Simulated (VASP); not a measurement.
# Ac2O3 (P-3m1) in VASP: single point with LDA

Aim: the single point of Ac2O3 with LDA.

All numbers are computed with VASP 6.6.1; they aren't measurements. Logs are shortened: lines on timing, memory, paths and dates and some standing lists are left out, and cuts for length are marked.

### Step 1. The structure

It takes space group P-3m1 (No. 164, trigonal). The conventional cell has a = 4.080 Å, b = 4.080 Å, c = 6.300 Å, α = 90.00°, β = 90.00°, γ = 120.00°. Ac (site symmetry 3m) is surrounded by 7 O at 2.46 to 2.82 Å. Around O (site symmetry -3m) lie 6 Ac at 2.82 Å. O (site symmetry 3m) is surrounded by 4 Ac at 2.46 to 2.49 Å.

### Step 2. Single point, LDA

INCAR

```
  PREC = Accurate
  ENCUT = 520
  EDIFF = 1E-7
  ISMEAR = 0
  SIGMA = 0.01
  LREAL = False
  LASPH = True
  NELM = 100
  ALGO = Normal
  ISIF = 2
  LWAVE = False
  LCHARG = False
  GGA = CA
  NBANDS = 28
  LUSENCCL = False
```

KPOINTS

```
Automatic mesh
0
Gamma
  3 3 2
```

POSCAR

```
Ac2O3
1.0
    4.0800000000      0.0000000000      0.0000000000
   -2.0400000000      3.5333836474      0.0000000000
    0.0000000000      0.0000000000      6.3000000000
Ac O
2 3
Direct
    0.3333333333      0.6666666667      0.2466649577
    0.6666666667      0.3333333333      0.7533350423
    0.0000000000      0.0000000000      0.0000000000
    0.3333333333      0.6666666667      0.6426790938
    0.6666666667      0.3333333333      0.3573209062
```

Potentials or basis: VASP PAW LDA potentials, release 64 (Ac, O).

Command:

```console
> cat potpaw_LDA.64/Ac/POTCAR potpaw_LDA.64/O/POTCAR > POTCAR
> mpirun -np 1 vasp_std > vasp.out
```

OUTCAR:

```text
PREC = Accurate
   ENCUT = 520
   EDIFF = 1E-7
   ISMEAR = 0
   LREAL = False
   LASPH = True
   NELM = 100
   ISIF = 2
   GGA = CA

 ion  position               nearest neighbor table
   1  0.333  0.667  0.247-   5 2.46   5 2.46   5 2.46   4 2.49   3 2.82   3 2.82   3 2.82
   2  0.667  0.333  0.753-   4 2.46   4 2.46   4 2.46   5 2.49   3 2.82   3 2.82   3 2.82
   3  0.000  0.000  0.000-   1 2.82   2 2.82   1 2.82   2 2.82   2 2.82   1 2.82
   4  0.333  0.667  0.643-   2 2.46   2 2.46   2 2.46   1 2.49
   5  0.667  0.333  0.357-   1 2.46   1 2.46   1 2.46   2 2.49

  LATTYP: Found a hexagonal cell.
 ALAT       =     4.0800000000
 C/A-ratio  =     1.5441176471

  Lattice vectors:

 A1 = (   4.0800000000,   0.0000000000,   0.0000000000)
 A2 = (  -2.0400000000,   3.5333836474,   0.0000000000)
 A3 = (   0.0000000000,   0.0000000000,   6.3000000000)

Analysis of symmetry for initial positions (statically):
=====================================================================
 Subroutine PRICEL returns:
 Original cell was already a primitive cell.

 Routine SETGRP: Setting up the symmetry group for a
 hexagonal supercell.

 Subroutine GETGRP returns: Found 12 space group operations
 (whereof 12 operations were pure point group operations)
 out of a pool of 24 trial point group operations.

The static configuration has the point symmetry D_3d.

Analysis of symmetry for dynamics (positions and initial velocities):
=====================================================================
 Subroutine PRICEL returns:
 Original cell was already a primitive cell.

 Routine SETGRP: Setting up the symmetry group for a
 hexagonal supercell.

 Subroutine GETGRP returns: Found 12 space group operations
 (whereof 12 operations were pure point group operations)
 out of a pool of 24 trial point group operations.

The dynamic configuration has the point symmetry D_3d.

 Subroutine INISYM returns: Found 12 space group operations
 (whereof 12 operations are pure point group operations),
 and found     1 'primitive' translations

----------------------------------------------------------------------------------------

                                     Primitive cell

  volume of cell :      90.8221

  direct lattice vectors                    reciprocal lattice vectors
     4.080000000  0.000000000  0.000000000     0.245098039  0.141507419 -0.000000000
    -2.040000000  3.533383647  0.000000000     0.000000000  0.283014838  0.000000000
     0.000000000  0.000000000  6.300000000     0.000000000 -0.000000000  0.158730159

  length of vectors
     4.080000000  4.080000000  6.300000000     0.283014838  0.283014838  0.158730159

  position of ions in fractional coordinates (direct lattice)
     0.333333333  0.666666667  0.246664958
     0.666666667  0.333333333  0.753335042
     0.000000000  0.000000000  0.000000000
     0.333333333  0.666666667  0.642679094
     0.666666667  0.333333333  0.357320906

  ion indices of the primitive-cell ions
   primitive index   ion index
                 1           1
                 2           2
                 3           3
                 4           4
                 5           5

----------------------------------------------------------------------------------------

 KPOINTS: Automatic mesh

Automatic generation of k-mesh.
 Grid dimensions read from file:
 generate k-points for:    3    3    2

 Generating k-lattice:

  Cartesian coordinates                     Fractional coordinates (reciprocal lattice)
     0.081699346  0.047169140 -0.000000000     0.333333333 -0.000000000  0.000000000
     0.000000000  0.094338279  0.000000000     0.000000000  0.333333333  0.000000000
     0.000000000 -0.000000000  0.079365079     0.000000000  0.000000000  0.500000000

  Length of vectors
     0.094338279  0.094338279  0.079365079

  Shift w.r.t. Gamma in fractional coordinates (k-lattice)
     0.000000000  0.000000000  0.000000000

 Subroutine IBZKPT returns following result:
 ===========================================

 Found      6 irreducible k-points:

 Following reciprocal coordinates:
            Coordinates               Weight
  0.000000  0.000000  0.000000      1.000000
  0.333333  0.000000  0.000000      6.000000
  0.333333  0.333333  0.000000      2.000000
  0.000000  0.000000  0.500000      1.000000
  0.333333  0.000000  0.500000      6.000000
  0.333333  0.333333  0.500000      2.000000
   k-points           NKPTS =      6   k-points in BZ     NKDIM =      6   number of bands    NBANDS=     28
   number of dos      NEDOS =    301   number of ions     NIONS =      5
   total plane-waves  NPLWV =  43200
   dimension x,y,z NGX =    30 NGY =   30 NGZ =   48
   dimension x,y,z NGXF=    60 NGYF=   60 NGZF=   96
   ions per type =               2   3
   NGX,Y,Z   is equivalent  to a cutoff of  12.22, 12.22, 12.67 a.u.
   NGXF,Y,Z  is equivalent  to a cutoff of  24.45, 24.45, 25.33 a.u.
 SYSTEM =  unknown system
   PREC   = accura    normal or accurate (medium, high low for compatibility)
   ISTART =      0    job   : 0-new  1-cont  2-samecut
   ICHARG =      2    charge: 1-file 2-atom 10-const
   ISPIN  =      1    spin polarized calculation?
   LNONCOLLINEAR =      F non collinear calculations
   LSORBIT =      F    spin-orbit coupling
   LASPH  =      T    aspherical Exc in radial PAW
   ENCUT  =  520.0 eV  38.22 Ry    6.18 a.u.   7.59  7.59 11.71*2*pi/ulx,y,z
   NELM   =    100;   NELMIN=  2; NELMDL= -5     # of ELM steps
   EDIFF  = 0.1E-06   stopping-criterion for ELM
   LREAL  =      F    real-space projection
   EDIFFG = 0.1E-05   stopping-criterion for IOM
   NSW    =      0    number of steps for IOM
   IBRION =     -1    ionic relax: 0-MD 1-quasi-New 2-CG
   NFREE  =      0    steps in history (QN), initial steepest desc. (CG)
   ISIF   =      2    stress and relaxation
   ISYM   =      2    0-nonsym 1-usesym 2-fastsym
   POTIM  = 0.5000    time-step for ionic-motion
   TEBEG  =    0.0;   TEEND  =   0.0 temperature during run
   PSTRESS=    0.0 pullay stress
   NELECT =      40.0000    total number of electrons
   NUPDOWN=      -1.0000    fix difference up-down
   EMIN   =  10.00;   EMAX   =-10.00  energy-range for DOS
   EFERMI =   0.00;   METHOD = LEGACY
   ISMEAR =     0;   SIGMA  =   0.01  broadening in eV -4-tet -1-fermi 0-gaus
   EFERMI_NEDOS =   21; number of points for ismear=-14 and -15
   IALGO  =     38    algorithm
   IMIX   =      4    mixing-type and parameters
     AMIX     =   0.40;   BMIX     =  1.00
     AMIX_MAG =   1.60;   BMIX_MAG =  1.00
  volume/ion in A,a.u.               =      18.16       122.58
  Fermi-wavevector in a.u.,A,eV,Ry     =   1.245559  2.353765 21.108315  1.551417
  Thomas-Fermi vector in A             =   2.379776
   LORBIT       =      0    0 simple, 1 ext, 2 COOP (PROOUT), +10 PAW based schemes
   GGA     = CA    functional components
   LHFCALC =     F    Hartree Fock is set to
   AEXX    =    0.0000 exact exchange contribution
   IVDW    =     0    specifies the selected vdW correction
   LEPSILON=     F    determine dielectric tensor
   LRPA    =     F    only Hartree local field effects (RPA)
 non-spin polarized calculation
 Gauss-broadening in eV      SIGMA  =   0.01
  energy-cutoff  :      520.00
  volume of cell :       90.82
 maximum number of plane-waves:      2460
 NGX is ok and might be reduce to    30
   NGX = 15   NGY = 15   NGZ = 23

 number of electron      40.0000017 magnetization

 Free energy of the ion-electron system (eV)
  ---------------------------------------------------
  ext. energy  EPLUGINS =         0.00000000
  ---------------------------------------------------
  free energy    TOTEN  =       -43.52487106 eV

  energy without entropy =      -43.52487106  energy(sigma->0) =      -43.52487106

 E-fermi :   4.4779     XC(G=0): -10.9029

 val. band max:        4.3996564223   @ k =   0.3333   0.3333   0.0000
 cond. band min:       7.8389717854   @ k =   0.0000   0.0000   0.0000
 fundamental gap:      3.4393153631
 Fermi energy:         4.4778790797

 k-point     1 :       0.0000    0.0000    0.0000
  band No.  band energies     occupation
      1     -27.5260      2.00000
      2     -27.3663      2.00000
      3     -12.0075      2.00000
      4     -11.0243      2.00000
      5     -10.5238      2.00000
      6      -7.2788      2.00000
[... 20 lines left out ...]
     27      12.5822      0.00000
     28      12.5833      0.00000

 k-point     2 :       0.3333    0.0000    0.0000
  band No.  band energies     occupation
      1     -27.4352      2.00000
      2     -27.3431      2.00000
      3     -12.1659      2.00000
      4     -11.8607      2.00000
      5     -10.6565      2.00000
      6      -7.7448      2.00000
[... 20 lines left out ...]
     27      12.2990      0.00000
     28      12.4865      0.00000

 k-point     3 :       0.3333    0.3333    0.0000
  band No.  band energies     occupation
      1     -27.3602      2.00000
      2     -27.3602      2.00000
      3     -12.1925      2.00000
      4     -12.1925      2.00000
      5     -10.7763      2.00000
      6      -7.7433      2.00000
[... 20 lines left out ...]
     27      12.4094      0.00000
     28      12.4115      0.00000

 k-point     4 :       0.0000    0.0000    0.5000
  band No.  band energies     occupation
      1     -27.4534      2.00000
      2     -27.4408      2.00000
      3     -11.9170      2.00000
      4     -11.0598      2.00000
      5     -10.6071      2.00000
      6      -7.1779      2.00000
[... 20 lines left out ...]
     27      11.6349      0.00000
     28      11.6349      0.00000

 k-point     5 :       0.3333    0.0000    0.5000
  band No.  band energies     occupation
      1     -27.3934      2.00000
      2     -27.3851      2.00000
      3     -12.2592      2.00000
      4     -11.9076      2.00000
      5     -10.4803      2.00000
      6      -7.4796      2.00000
[... 20 lines left out ...]
     27      12.2454      0.00000
     28      12.4712      0.00000

 k-point     6 :       0.3333    0.3333    0.5000
  band No.  band energies     occupation
      1     -27.3600      2.00000
      2     -27.3600      2.00000
      3     -12.2570      2.00000
      4     -12.2570      2.00000
      5     -10.7475      2.00000
      6      -7.9982      2.00000
[... 20 lines left out ...]
     27      12.5629      0.00000
     28      12.5629      0.00000

------------------------ aborting loop because EDIFF is reached ----------------------------------------

  FORCE on cell =-STRESS in cart. coord.  units (eV):
  Direction    XX          YY          ZZ          XY          YZ          ZX
  --------------------------------------------------------------------------------------
  -------------------------------------------------------------------------------------
  Total       -2.7637256     -2.7637256     -2.3588543      0.0000000      0.0000000      0.0000000
  in kB      -48.7544194    -48.7544194    -41.6121535      0.0000000      0.0000000      0.0000000
  external PRESSURE =     -46.3736641 kB  Pullay stress =       0.0000000 kB

 VOLUME and BASIS-vectors are now :
 -----------------------------------------------------------------------------
  energy-cutoff  :      520.00
  volume of cell :       90.82
      direct lattice vectors                 reciprocal lattice vectors
     4.080000000  0.000000000  0.000000000     0.245098039  0.141507419 -0.000000000
    -2.040000000  3.533383647  0.000000000     0.000000000  0.283014838  0.000000000
     0.000000000  0.000000000  6.300000000     0.000000000 -0.000000000  0.158730159

 POSITION                                       TOTAL-FORCE (eV/Angst)
 -----------------------------------------------------------------------------------
     -0.00000      2.35559      1.55399        -0.000000      0.000000      0.019705
      2.04000      1.17779      4.74601         0.000000     -0.000000     -0.019705
      0.00000      0.00000      0.00000         0.000000      0.000000      0.000000
     -0.00000      2.35559      4.04888        -0.000000     -0.000000      0.039115
      2.04000      1.17779      2.25112         0.000000      0.000000     -0.039115
 -----------------------------------------------------------------------------------
    total drift:                               -0.000000      0.000000      0.000000

  FREE ENERGIE OF THE ION-ELECTRON SYSTEM (eV)
  ---------------------------------------------------
  free  energy   TOTEN  =       -43.5248710551 eV

  energy  without entropy=      -43.5248710551  energy(sigma->0) =      -43.52487106
```

Run time: 28 s. Hardware: 1 × NVIDIA H100 80GB with 1 thread of AMD EPYC 7R13 (Zen 3), shared host; peak memory 1.3 GiB.

What came out:

```
Free energy            : -43.5249 eV
Pressure               : -4.6 GPa
Largest force          : 0.039 eV/Å
Band gap on the k mesh : 3.44 eV, indirect (least direct gap 3.69 eV)
```

Forces in eV/Å, atoms in the order of the input:
```
Ac   0.000  0.000  0.020
Ac   0.000  0.000 -0.020
O    0.000  0.000  0.000
O    0.000  0.000  0.039
O    0.000  0.000 -0.039
```

Caveat: the k mesh is coarse (spacing up to 0.59 Å⁻¹), so the values aren't converged; spin-orbit coupling is left out, which moves the levels of the heavy elements; an odd mesh through Γ misses points on the zone boundary, where band edges often lie. Expect the measured gap to be larger: semilocal functionals such as LDA lack the derivative discontinuity.
